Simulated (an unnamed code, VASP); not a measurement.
# BiTeBr: VASP beside the unnamed code, part 2 of 2

Wanted: the spread between two codes on one cell, functional and k mesh.  The cell comes out of the VASP series on this material, whose earlier steps may have relaxed, scaled or displaced it; both programs get it as it stands.

VASP 6.6.1 and the unnamed code.

So far. Step 4 (Side by side): The walks stopped with 0.01 GPa left in the unnamed code and 0.01 GPa in VASP; each walk ends within a tolerance, so the volume difference is uncertain by about these residues over the bulk modulus, most in soft cells.

## 5. VASP: relaxation of cell and atoms, PBEsol, spin-orbit coupling

Level of this step: PBEsol, spin-orbit coupling; plane waves and PAW (Bi_d, Te, Br) (VASP).

The relaxed volume is the usual yardstick between codes: its relative difference is about their pressure difference at one cell divided by the bulk modulus. The cell compared in this pair holds 102.24 Å³, against 97.84 Å³ for the pair before.

Contents of INCAR:

```
SYSTEM = BiTeBr
PREC = Accurate
ENCUT = 450
EDIFF = 1E-06
NELM = 100
ISMEAR = 0
SIGMA = 0.03
LREAL = .FALSE.
ALGO = Normal
GGA = PS
LNONCOLLINEAR = .TRUE.
MAGMOM = 0 0 0 0 0 0 0 0 0
NBANDS = 40
GGA_COMPAT = .FALSE.
LASPH = .TRUE.
LSORBIT = .TRUE.
LORBIT = 11
LWAVE = .FALSE.
LCHARG = .FALSE.
KPAR = 16
IBRION = 2
NSW = 50
ISIF = 3
EDIFFG = -0.006
```

Contents of POSCAR:

```
BiTeBr
1.0
    4.2744480075      0.0000000000      0.0000000000
   -2.1372240038      3.7017805616      0.0000000000
    0.0000000000      0.0000000000      6.4615838157
Bi Te Br
1 1 1
Direct
    0.0000000000      0.0000000000      0.0072993666
    0.3333333333      0.6666666667      0.2769934373
    0.6666666667      0.3333333333      0.7157071961
```

Contents of KPOINTS:

```
Automatic mesh
0
Gamma
6 6 4
0 0 0
```

PAW data sets: Bi_d, Te and Br (PBE family, release 64).

Run with:

```bash
$ mpirun -np 16 vasp_ncl
```

Numbers of over 12 decimals in the logs are rounded to 6 here.

The program printed:

```text
[banner, memory and clock lines left out]
running   16 mpi-ranks, on    1 nodes
[...]
[... a notice as in an earlier step ...]

|                                                                             |
|               ----> ADVICE to this user running VASP <----                  |
|                                                                             |
|     You enforced a specific xc type in the INCAR file but a different       |
|     [... a line on the potential file left out ...]
|     I HOPE YOU KNOW WHAT YOU ARE DOING!                                     |
|                                                                             |

 LDA part: xc-table for (Slater+PW92), standard interpolation
 POSCAR, INCAR and KPOINTS ok, starting setup
[...]
entering main loop
       N       E                     dE             d eps       ncg     rms          rms(c)
DAV:   1     0.248159254538E+03    0.24816E+03   -0.11531E+04  3200   0.120E+03
DAV:   2     0.173193647965E+02   -0.23084E+03   -0.22223E+03  3496   0.326E+02
[...]
DAV:  12    -0.118906544843E+02   -0.94628E-05   -0.14577E-05  3360   0.225E-02    0.164E-02
DAV:  13    -0.118906581549E+02   -0.36707E-05   -0.61939E-06  3520   0.165E-02    0.317E-03
DAV:  14    -0.118906581703E+02   -0.15380E-07   -0.30779E-07  2536   0.530E-03
   1 F= -.11890658E+02 E0= -.11890658E+02  d E =-.118907E+02  mag=     0.0000    -0.0000    -0.0000
[... from here on, the cycles between the ionic steps are left out ...]
   2 F= -.11890662E+02 E0= -.11890662E+02  d E =-.425059E-05  mag=    -0.0000     0.0000    -0.0000
   3 F= -.11890576E+02 E0= -.11890576E+02  d E =0.818704E-04  mag=    -0.0000    -0.0000     0.0000
   4 F= -.11890642E+02 E0= -.11890642E+02  d E =0.164570E-04  mag=     0.0000    -0.0000     0.0000
   5 F= -.11890659E+02 E0= -.11890659E+02  d E =-.754867E-06  mag=     0.0000     0.0000     0.0000
   6 F= -.11890661E+02 E0= -.11890661E+02  d E =-.264121E-05  mag=     0.0000     0.0000    -0.0000
   7 F= -.11890661E+02 E0= -.11890661E+02  d E =-.310392E-05  mag=    -0.0000     0.0000    -0.0000
   8 F= -.11890661E+02 E0= -.11890661E+02  d E =0.309040E-06  mag=     0.0000     0.0000    -0.0000
 trial-energy change:    0.000000  1 .order   -0.000008   -0.000013   -0.000003
 step:   0.8987(harm=  0.8987)  dis= 0.00026  next Energy=   -11.890670 (dE=-0.867E-05)
 reached required accuracy - stopping structural energy minimisation
```

Parts of OUTCAR (step 5):

```text
  Total       -0.0073308     -0.0073308     -0.0037993      0.0000000      0.0000000      0.0000000
  in kB       -0.1148563     -0.1148563     -0.0595271      0.0000000      0.0000000      0.0000000
  external PRESSURE =      -0.0964133 kB  Pullay stress =       0.0000000 kB

 POSITION                                       TOTAL-FORCE (eV/Angst)
 -----------------------------------------------------------------------------------
     -0.00000      0.00000      0.04756         0.000000     -0.000000     -0.001396
     -0.00000      2.46789      1.78985        -0.000000      0.000000      0.002484
      2.13726      1.23395      4.62509         0.000000     -0.000000     -0.001089
 -----------------------------------------------------------------------------------
    total drift:                                0.000000      0.000000     -0.001746

  FREE ENERGIE OF THE ION-ELECTRON SYSTEM (eV)
  ---------------------------------------------------
  free  energy   TOTEN  =       -11.8906609652 eV

  energy  without entropy=      -11.8906609652  energy(sigma->0) =      -11.89066097

 magnetization (x)
# of ion       s       p       d       tot
------------------------------------------
    1        0.000   0.000   0.000   0.000
    2        0.000   0.000  -0.000   0.000
    3        0.000   0.000  -0.000  -0.000
--------------------------------------------------
tot          0.000   0.000  -0.000   0.000

 magnetization (y)
# of ion       s       p       d       tot
------------------------------------------
    1        0.000   0.000   0.000   0.000
    2        0.000   0.000   0.000   0.000
    3        0.000   0.000   0.000   0.000
--------------------------------------------------
tot          0.000   0.000   0.000   0.000

 magnetization (z)
# of ion       s       p       d       tot
------------------------------------------
    1        0.000   0.000  -0.000   0.000
    2        0.000   0.000  -0.000  -0.000
    3        0.000  -0.000   0.000  -0.000
--------------------------------------------------
tot          0.000   0.000  -0.000   0.000

[... 1 part as in an earlier step ...]

[... 3 further parts left out ...]
[key lines of the parts left out:]
E-fermi :   4.0585
```

VASP adds spin-orbit coupling inside the spheres on scalar-relativistic partial waves, which describe the 6p1/2 states imperfectly, so such gaps can be off by a tenth of an eV or more.

## 6. The unnamed code: relaxation of cell and atoms, PBEsol, spin-orbit coupling

The same cell, functional, mesh and smearing now go to the unnamed code, which takes its cutoff from its data sets.

The cell comes out of the VASP series on this material, whose earlier steps may have relaxed, scaled or displaced it; both programs get it as it stands.

Contents of input.yaml:

```yaml
crystal:
  lattice:
    - [4.2744480075, 0.0, 0.0]
    - [-2.1372240038, 3.7017805616, 0.0]
    - [0.0, 0.0, 6.4615838157]
  atoms:
    - { symbol: Bi, position: [0.0, 0.0, 0.0072993666] }
    - { symbol: Te, position: [0.3333333333, 0.6666666667, 0.2769934373] }
    - { symbol: Br, position: [0.6666666667, 0.3333333333, 0.7157071961] }
hamiltonian:
  xc: pbesol
  pseudopotentials: { kind: paw_fr }
magnetization:
  noncollinear: true
  spin_orbit: true
kpoints:
  mp_grid: { grid: [6, 6, 4] }
scf:
  occupations: { method: gaussian, width: 0.03 }
relax:
  f_tol: 0.01
  max_steps: 60
  cell: { stress_tol: 0.05 }
output:
  forces: true
  stress: true
```

Run with:

```bash
$ dft run input.yaml --threads 4 --pin off --max-ram 9216MiB --backend cpu --events-out ev --progress --plain --runs-dir out
```

The program printed:

```text
[...]
non-collinear run that drives no moment, with spin-orbit: no starting moment large enough to seed its density (crystal.atoms[].spin), no starting occupations that ask for one, no magnetisation constraint and no magnetic field, so the semilocal B_xc is pinned to zero
Crystal: 3 atoms, lattice volume = 102.242 Å³
[...]
--- Relaxed structure (3 steps of the walk, 3 accepted, 1 SCFs on fresh bases) ---
[...]
cell:  # Å, volume = 102.1685 Å³
    - [4.275014, 2.8871333047116408e-11, 0]
    - [-2.137507, 3.702271, 0]
    - [0, 0, 6.455226]
  atoms:
    - { symbol: Bi, position: [0, 0, 0.00796911] }
    - { symbol: Te, position: [0.333333, 0.666667, 0.277495] }
    - { symbol: Br, position: [0.666667, 0.333333, 0.714535] }
[key lines of the parts left out:]
SCF converged after 7 iterations
Magnetization: |M| = 0.0000 μB,  M = (+0.0000, +0.0000, +0.0000) μB
Free energy (F): -21925.116170 eV
Fermi energy:    6.777270 eV
P = ⅓ Tr σ = -0.0076 GPa (-0.076 kbar)
```

It took 27 s on 4 threads of Arm Neoverse V1, shared host; peak memory 0.86 GiB; 1.7 min of CPU time.

## 7. Differences

What differs besides the data sets and the points named for the pairs above, as far as they apply: spin-orbit coupling enters by fully relativistic files in the unnamed code and inside the spheres in VASP; the data sets hold 38 valence electrons in the unnamed code (fully relativistic PAW (standard-fr) files) and 28 in VASP; the unnamed code makes its cores anew for this functional, VASP keeps those of its PBE data sets. Total energies have different zeros and are not compared.

Both answers:

| quantity | unnamed code | VASP | difference |
| --- | --- | --- | --- |
| volume (Å³) | 102.17 | 102.26 | -0.09 % |
| edge a after relaxation, in the typed setting (Å) | 4.275 | 4.274 | +0.01 % |
| edge c after relaxation, in the typed setting (Å) | 6.455 | 6.463 | -0.11 % |

The walks stopped with -0.01 GPa left in the unnamed code and -0.01 GPa in VASP; each walk ends within a tolerance, so the volume difference is uncertain by about these residues over the bulk modulus, most in soft cells.

## 8. Summary of results

| Quantity | Value |
| --- | --- |
| difference in volume (relaxation of cell and atoms, LDA) | -0.16 % |
| difference in edge c after relaxation, in the typed setting (relaxation of cell and atoms, PBEsol, spin-orbit coupling) | -0.11 % |

In words: The difference in volume is -0.16 % (relaxation of cell and atoms, LDA), within the 1.2 % picked in this series as the mark of a large difference, as far as the stopping tolerances let one tell. How closely two codes agree says nothing of how well the functional describes the real material.

[Lines on the potential files, build, host, timing and source positions are cut from VASP's logs without a mark.]

[Logs are printed without paths, hosts, clocks, repeated set-up lines and the standing remarks that a program may print on its own settings, such as how far it seeks lower states.]

[Hosts, paths, dates, database ids (printed as entryN), source tags and the programs' standing remarks are cut or masked in the printed files.]
